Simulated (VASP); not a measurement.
# Interstitial O in SnO2 (Cassiterite), part 10 of 11

Wanted: what interstitial O costs in SnO2 (Cassiterite) and how the lattice relaxes round it. The start is a cell from a database of measured crystal structures.

VASP 6.6.1, plane waves and PAW; the level of theory is named at each step.

So far. Step 9 (Going on with the relaxation, spin collinear, charge -1): Levels at the Fermi energy are partly filled: the carrier is shared among close levels or spread over a band.

## Step 11: Going on with the relaxation, charge -2

Level of this step: PBEsol; plane waves and PAW (Sn, O) (VASP).

This cell carries charge -2, set by NELECT and balanced by a uniform background.

INCAR reads:

```
SYSTEM = Sn24O49
PREC = Normal
ENCUT = 400
EDIFF = 1E-05
NELM = 120
ISMEAR = 0
SIGMA = 0.05
LREAL = Auto
ALGO = Fast
GGA = PS
NELECT = 392
NBANDS = 248
LORBIT = 11
LWAVE = True
LCHARG = .FALSE.
NCORE = 8
LASPH = .TRUE.
IBRION = 2
NSW = 50
ISIF = 2
EDIFFG = -0.03
POTIM = 0.25
MAXMIX = 40
ISYM = 0
```

POSCAR reads:

```
Sn24O49
1.0
    9.5441685338      0.0000000000      0.0000000000
    0.0000000000      9.5441685338      0.0000000000
    0.0000000000      0.0000000000      9.6589442523
Sn O
24 49
Direct
    0.2529946787      0.2346284713      0.1661335496
    0.2508563486      0.2463207153      0.4979604535
    0.2494073558      0.2474354018      0.8326051115
    0.2482251648      0.7516463542      0.1654707549
    0.2477738958      0.7496634504      0.4991340328
    0.2489556535      0.7508791132      0.8321924435
    0.7497611709      0.2518174220      0.1661461676
    0.7463519845      0.2496476019      0.4992203425
    0.7484785661      0.2507345703      0.8319983500
    0.7463223575      0.7465818683      0.1655970109
    0.7491753280      0.7462055854      0.4992582828
    0.7474212664      0.7492690741      0.8308676932
    0.9983451782      0.9968204454      0.9992749322
    0.9984834638      0.9967579145      0.3336000256
    0.9971691938      0.0009544062      0.6661528738
    0.9942126693      0.5083498759      0.9923712034
    0.9977197496      0.5002609179      0.3320833475
    0.0013895068      0.4963684719      0.6633717713
    0.5019797014      0.9972169247      0.9981744195
    0.5027052503      0.9955750283      0.3337310716
    0.4994379046      0.9986935336      0.6652704030
    0.4956634825      0.4973843449      0.9995826656
    0.4961713564      0.4982476382      0.3317827941
    0.4963804938      0.4985956408      0.6659402597
    0.4099192458      0.0928056127      0.1666653268
    0.4071495455      0.0963937390      0.4987364722
    0.4059508277      0.0965039689      0.8320251418
    0.4000468734      0.5981346079      0.1648291174
    0.3999029975      0.5959045656      0.4984402504
    0.3981920096      0.5948565849      0.8336587386
    0.9013452496      0.0954032134      0.1661769755
    0.9031892968      0.0993144098      0.4991545661
    0.9031669013      0.0989633213      0.8335475957
    0.8969464520      0.5915432860      0.1654078320
    0.9026308295      0.5954221447      0.4984483481
    0.9003758121      0.5979503180      0.8252204564
    0.3445426798      0.3418901552      0.0012058529
    0.3434990660      0.3438115766      0.3299623043
    0.3451801971      0.3449504437      0.6652999801
    0.3464809237      0.8478764424      0.9986762267
    0.3476935123      0.8455582803      0.3327724027
    0.3452799849      0.8474069631      0.6655166475
    0.8421689140      0.3532203413      0.9966758585
    0.8377537991      0.3529851700      0.3363061379
    0.8455311653      0.3468748132      0.6647854312
    0.8470144743      0.8422890125      0.9988520773
    0.8461006844      0.8426004984      0.3322044626
    0.8441128426      0.8469708504      0.6649002552
    0.1338719036      0.4581097024      0.1517134734
    0.0964759642      0.3991042323      0.4948387970
    0.0955969078      0.4014174107      0.8339365621
    0.0935167174      0.9010355189      0.1669331766
    0.0934499157      0.9006279162      0.5021134902
    0.0944611572      0.9024435919      0.8298887285
    0.5929734793      0.4017425517      0.1657435916
    0.5908307708      0.3996168883      0.4994539580
    0.5921611867      0.4003472549      0.8319281221
    0.5959948532      0.8973593356      0.1653474630
    0.5953949756      0.8974946269      0.5002801609
    0.5961274411      0.9003919248      0.8313206147
    0.1628012147      0.1373326419      0.9952617366
    0.1650381334      0.1322854186      0.3379851608
    0.1529896998      0.1505573243      0.6648564819
    0.1442188393      0.6643584246      0.9953640706
    0.1459571192      0.6591143789      0.3344472320
    0.1525788437      0.6501961898      0.6656408824
    0.6568457175      0.1488828920      0.9996018703
    0.6542687078      0.1495162966      0.3324311709
    0.6531843236      0.1511632880      0.6664401234
    0.6522917259      0.6482232539      0.9973663210
    0.6493508907      0.6513837216      0.3324679808
    0.6508536707      0.6506263464      0.6662295047
    0.0527210252      0.3211996690      0.1832861088
```

KPOINTS reads:

```
Automatic mesh
0
Gamma
1 1 1
0 0 0
```

Potentials, in the order of the species: Sn and O (PBE family, release 64).

Launch:

```console
> mpirun -np 8 vasp_gam
```

The program printed:

```text
[... set-up lines as in an earlier step ...]
 entering main loop
       N       E                     dE             d eps       ncg     rms          rms(c)
DAV:   1     0.370321655260E+04    0.37032E+04   -0.19118E+05   504   0.125E+03
DAV:   2    -0.128761495834E+03   -0.38320E+04   -0.36655E+04   688   0.340E+02
DAV:   3    -0.532170632787E+03   -0.40341E+03   -0.39722E+03   584   0.117E+02
DAV:   4    -0.542395413342E+03   -0.10225E+02   -0.10147E+02   616   0.196E+01
DAV:   5    -0.542635023241E+03   -0.23961E+00   -0.23911E+00   576   0.290E+00BRMIX: very serious problems
 the old and the new charge density differ
 old charge density:   390.00000 new  392.00004
    0.533E+01
RMM:   6    -0.473447465885E+03    0.69188E+02   -0.25157E+02   496   0.269E+01    0.216E+01
RMM:   7    -0.472828603971E+03    0.61886E+00   -0.26583E+01   496   0.748E+00    0.117E+01
RMM:   8    -0.471474454772E+03    0.13541E+01   -0.35473E+00   497   0.393E+00    0.196E+00
RMM:   9    -0.471501834460E+03   -0.27380E-01   -0.11353E+00   564   0.160E+00    0.849E-01
RMM:  10    -0.471516844331E+03   -0.15010E-01   -0.14724E-01   544   0.616E-01    0.542E-01
RMM:  11    -0.471515012943E+03    0.18314E-02   -0.17736E-02   507   0.252E-01    0.109E-01
RMM:  12    -0.471515620297E+03   -0.60735E-03   -0.58441E-03   503   0.150E-01    0.110E-01
RMM:  13    -0.471515395389E+03    0.22491E-03   -0.14231E-03   520   0.658E-02    0.185E-02
RMM:  14    -0.471515423125E+03   -0.27736E-04   -0.34544E-04   545   0.284E-02    0.941E-03
RMM:  15    -0.471515427210E+03   -0.40852E-05   -0.46563E-05   389   0.108E-02
   1 F= -.47151543E+03 E0= -.47151543E+03  d E =-.471515E+03
 curvature:   0.00 expect dE= 0.000E+00 dE for cont linesearch  0.000E+00
 trial: gam= 0.00000 g(F)=  0.419E-01 g(S)=  0.000E+00 ort = 0.000E+00 (trialstep = 0.100E+01)
 search vector abs. value=  0.419E-01
 bond charge predicted
       N       E                     dE             d eps       ncg     rms          rms(c)
DAV:   1    -0.471537313788E+03   -0.21891E-01   -0.33889E+00   544   0.412E+00    0.424E-01
RMM:   2    -0.471543359488E+03   -0.60457E-02   -0.86543E-02   496   0.607E-01    0.207E-01
RMM:   3    -0.471543151479E+03    0.20801E-03   -0.79788E-03   499   0.190E-01    0.126E-01
RMM:   4    -0.471542806437E+03    0.34504E-03   -0.24358E-03   497   0.918E-02    0.373E-02
RMM:   5    -0.471542831759E+03   -0.25322E-04   -0.80123E-04   503   0.503E-02    0.325E-02
RMM:   6    -0.471542817901E+03    0.13858E-04   -0.22463E-04   526   0.243E-02    0.851E-03
RMM:   7    -0.471542820819E+03   -0.29182E-05   -0.45683E-05   383   0.100E-02
   2 F= -.47154282E+03 E0= -.47154282E+03  d E =-.273936E-01
[... from here on, the cycles between the ionic steps are left out ...]
   3 F= -.47154571E+03 E0= -.47154571E+03  d E =-.302788E-01
   4 F= -.47156463E+03 E0= -.47156463E+03  d E =-.189277E-01
   5 F= -.47159164E+03 E0= -.47159164E+03  d E =-.459379E-01
   6 F= -.47160327E+03 E0= -.47160327E+03  d E =-.116213E-01
   7 F= -.47163360E+03 E0= -.47163360E+03  d E =-.419597E-01
   8 F= -.47166529E+03 E0= -.47166529E+03  d E =-.736502E-01
   9 F= -.47169450E+03 E0= -.47169450E+03  d E =-.292066E-01
  10 F= -.47174288E+03 E0= -.47174288E+03  d E =-.775875E-01
  11 F= -.47174460E+03 E0= -.47174460E+03  d E =-.793014E-01
  12 F= -.47177985E+03 E0= -.47177985E+03  d E =-.352577E-01
  13 F= -.47179406E+03 E0= -.47179406E+03  d E =-.494644E-01
  14 F= -.47181778E+03 E0= -.47181778E+03  d E =-.237242E-01
  15 F= -.47182924E+03 E0= -.47182924E+03  d E =-.351761E-01
  16 F= -.47184674E+03 E0= -.47184674E+03  d E =-.174993E-01
  17 F= -.47185864E+03 E0= -.47185864E+03  d E =-.293998E-01
  18 F= -.47187236E+03 E0= -.47187236E+03  d E =-.137202E-01
  19 F= -.47187750E+03 E0= -.47187750E+03  d E =-.188637E-01
  20 F= -.47188590E+03 E0= -.47188590E+03  d E =-.840539E-02
  21 F= -.47188761E+03 E0= -.47188761E+03  d E =-.101127E-01
  22 F= -.47189186E+03 E0= -.47189186E+03  d E =-.424795E-02
  23 F= -.47189265E+03 E0= -.47189265E+03  d E =-.503563E-02
  24 F= -.47189558E+03 E0= -.47189558E+03  d E =-.293251E-02
  25 F= -.47189589E+03 E0= -.47189589E+03  d E =-.324206E-02
  26 F= -.47189781E+03 E0= -.47189781E+03  d E =-.191567E-02
  27 F= -.47189794E+03 E0= -.47189794E+03  d E =-.205217E-02
 curvature:  -3.09 expect dE=-0.290E-02 dE for cont linesearch -0.193E-05
 trial: gam= 0.31099 g(F)=  0.937E-03 g(S)=  0.000E+00 ort = 0.649E-04 (trialstep = 0.152E+01)
 search vector abs. value=  0.163E-02
 bond charge predicted
       N       E                     dE             d eps       ncg     rms          rms(c)
DAV:   1    -0.471898185069E+03   -0.24575E-03   -0.35903E-01   512   0.139E+00    0.110E-01
RMM:   2    -0.471898803032E+03   -0.61796E-03   -0.73077E-03   496   0.188E-01    0.449E-02
RMM:   3    -0.471898847235E+03   -0.44203E-04   -0.69352E-04   498   0.589E-02    0.412E-02
RMM:   4    -0.471898840862E+03    0.63731E-05   -0.15797E-04   515   0.228E-02    0.326E-02
RMM:   5    -0.471898833821E+03    0.70408E-05   -0.32569E-05   351   0.102E-02
  28 F= -.47189883E+03 E0= -.47189883E+03  d E =-.891635E-03
 trial-energy change:   -0.000892  1 .order   -0.000878   -0.001458   -0.000297
 step:   1.9137(harm=  1.9137)  dis= 0.00245  next Energy=  -471.898858 (dE=-0.916E-03)
 reached required accuracy - stopping structural energy minimisation
 writing wavefunctions
```

Elapsed: 5.3 min, on 8 MPI ranks of Intel Xeon Platinum 8488C (Sapphire Rapids), shared host; peak memory 1.2 GiB; 42 min of CPU time.

Parts of OUTCAR (step 11):

```text
NELECT = 392

 ion  position               nearest neighbor table
   1  0.253  0.235  0.166-  25 2.02  61 2.08  38 2.08  37 2.09  73 2.09  62 2.10  49 2.42   2 3.21
                             3 3.22  19 3.66  20 3.68  13 3.70  14 3.70
   2  0.251  0.246  0.498-  62 2.06  26 2.07  38 2.07  50 2.07  63 2.08  39 2.08   1 3.21   3 3.23
                            21 3.72  23 3.72  18 3.73  24 3.73  15 3.74  14 3.74  20 3.74
   3  0.249  0.247  0.833-  61 2.06  37 2.07  27 2.08  39 2.08  51 2.08  63 2.08   1 3.22   2 3.23
                            22 3.72  24 3.73  15 3.73  18 3.73  21 3.73  13 3.75  19 3.75
   4  0.248  0.752  0.165-  52 2.05  28 2.06  41 2.08  40 2.08  64 2.09  65 2.10   6 3.22   5 3.22
                            13 3.71  14 3.71  20 3.74  19 3.74  23 3.75  22 3.75  17 3.75  16 3.75
   5  0.248  0.750  0.499-  65 2.05  53 2.06  29 2.06  66 2.08  42 2.08  41 2.08   6 3.22   4 3.22
                            14 3.71  18 3.73  17 3.74  24 3.74  20 3.74  23 3.74  21 3.74  15 3.75
   6  0.249  0.751  0.832-  64 2.04  30 2.06  54 2.07  42 2.07  40 2.08  66 2.09   5 3.22   4 3.22
                            16 3.70  13 3.72  21 3.73  19 3.73  24 3.74  22 3.74  15 3.75
   7  0.750  0.252  0.166-  55 2.07  31 2.08  44 2.08  67 2.08  68 2.09  43 2.10   8 3.22   9 3.23
                            17 3.71  23 3.73  22 3.74
   8  0.746  0.250  0.499-  44 2.05  56 2.06  68 2.07  69 2.07  32 2.07  45 2.08   9 3.21   7 3.22
                            20 3.72  21 3.72  24 3.73  23 3.73  15 3.74  18 3.74  17 3.75
   9  0.748  0.251  0.832-  57 2.07  33 2.07  43 2.07  69 2.07  45 2.08  67 2.08   8 3.21   7 3.23
                            15 3.73  16 3.73  24 3.74  19 3.74  18 3.74  22 3.74  21 3.75
  10  0.746  0.747  0.166-  58 2.03  34 2.06  71 2.07  70 2.08  47 2.08  46 2.09  11 3.22  12 3.23
                            16 3.68  20 3.70  19 3.71  17 3.72  23 3.73  22 3.74  13 3.75
  11  0.749  0.746  0.499-  35 2.05  59 2.06  48 2.08  47 2.08  72 2.08  71 2.08  12 3.20  10 3.22
                            17 3.71  20 3.71  14 3.73  18 3.74  24 3.74  23 3.75  21 3.75  15 3.76
  12  0.747  0.749  0.831-  60 2.04  36 2.05  72 2.07  48 2.07  46 2.08  70 2.08  11 3.20  10 3.23
                            16 3.64  19 3.70  21 3.72  13 3.74  15 3.74  24 3.74
  13  0.998  0.997  0.999-  46 2.06  61 2.06  52 2.07  54 2.08  33 2.08  31 2.08  15 3.22  14 3.23
[...]
72  0.651  0.651  0.666-  12 2.07  24 2.07  11 2.08
  73  0.053  0.321  0.183-  49 1.55   1 2.09  17 2.29  16 2.63

 E-fermi :   5.0931

 k-point     1 :       0.0000    0.0000    0.0000
  band No.  band energies     occupation
    ...
    192       3.3274      2.00000
    193       3.7638      2.00000
    194       3.7671      2.00000
    195       3.8869      2.00000
    196       4.8167      2.00000
    197       7.9416      0.00000
    198       7.9627      0.00000
    199       8.0249      0.00000
    200       8.0518      0.00000
    201       8.2744      0.00000
    ...

  Total       12.8825249     12.4275912     26.8178013     -4.5106089     -2.4272513     -2.4380196
  in kB       23.4587958     22.6303714     48.8346290     -8.2137200     -4.4199714     -4.4395803
  external PRESSURE =      31.6412654 kB  Pullay stress =       0.0000000 kB

 POSITION                                       TOTAL-FORCE (eV/Angst)
 -----------------------------------------------------------------------------------
      2.43896      2.29583      1.59989         0.006948     -0.009922     -0.004221
      2.36601      2.36053      4.81230         0.005203      0.009131      0.012601
      2.37353      2.36914      8.04567         0.012718     -0.003759     -0.006019
      2.36233      7.12145      1.57429        -0.011138      0.008201     -0.020979
      2.35753      7.12698      4.80382        -0.013618      0.007922      0.003627
      2.38816      7.18172      8.01615        -0.007051     -0.000597      0.021980
      7.16491      2.38129      1.62191         0.004709     -0.017742      0.015026
      7.10451      2.35207      4.83855        -0.000691     -0.004876      0.002181
      7.15693      2.38379      8.05116         0.000593      0.000863     -0.013866
      7.14367      7.13602      1.59806         0.002000      0.000491      0.008102
      7.12339      7.16270      4.82814         0.006318     -0.002509      0.004353
      7.11863      7.15669      8.02597        -0.000568      0.005009      0.004378
      9.52946      9.52404      9.65110         0.018206      0.004307      0.007710
      0.00255      9.50918      3.21514        -0.002391      0.006020     -0.010650
      9.51966      9.54375      6.42690         0.009554      0.001624      0.007384
      9.47128      4.85202      9.56394        -0.000343     -0.001426     -0.010296
      9.43283      4.81342      3.29038        -0.011578     -0.002513      0.013117
      0.00977      4.73070      6.42760         0.010698     -0.010836     -0.007672
      4.78351      9.52807      9.64387        -0.013805     -0.001267      0.008421
      4.75840      9.50496      3.21550        -0.000548     -0.005439     -0.005195
      4.74787      9.53766      6.43000        -0.001809      0.003144     -0.004888
      4.77052      4.73288      9.64181        -0.004292      0.007025     -0.008947
      4.75558      4.74844      3.20541         0.001949     -0.004979      0.007655
      4.73461      4.76074      6.43035         0.003594     -0.006136     -0.002156
[...]
-----------------------------------------------------------------------------------
    total drift:                                0.066078      0.049831      0.100901

  FREE ENERGIE OF THE ION-ELECTRON SYSTEM (eV)
  ---------------------------------------------------
  free  energy   TOTEN  =      -471.8988338211 eV

  energy  without entropy=     -471.8988338211  energy(sigma->0) =     -471.89883382

[... 6 parts as in an earlier step ...]

[... 3 further parts left out ...]
```

(Continued in part 11 of 11.)

[Lines on the potential files, build, host, timing and source positions are cut from VASP's logs without a mark.]

[Logs are printed without paths, hosts, clocks, repeated set-up lines and the standing remarks that a program may print on its own settings, such as how far it seeks lower states.]

[Hosts, paths, dates, database ids (printed as entryN), source tags and the programs' standing remarks are cut or masked in the printed files.]

[In band tables of VASP the shares of atoms and orbitals are scaled to a sum of 1 inside the atoms' spheres.]

[Runs that stopped without an error message from VASP are left out.]
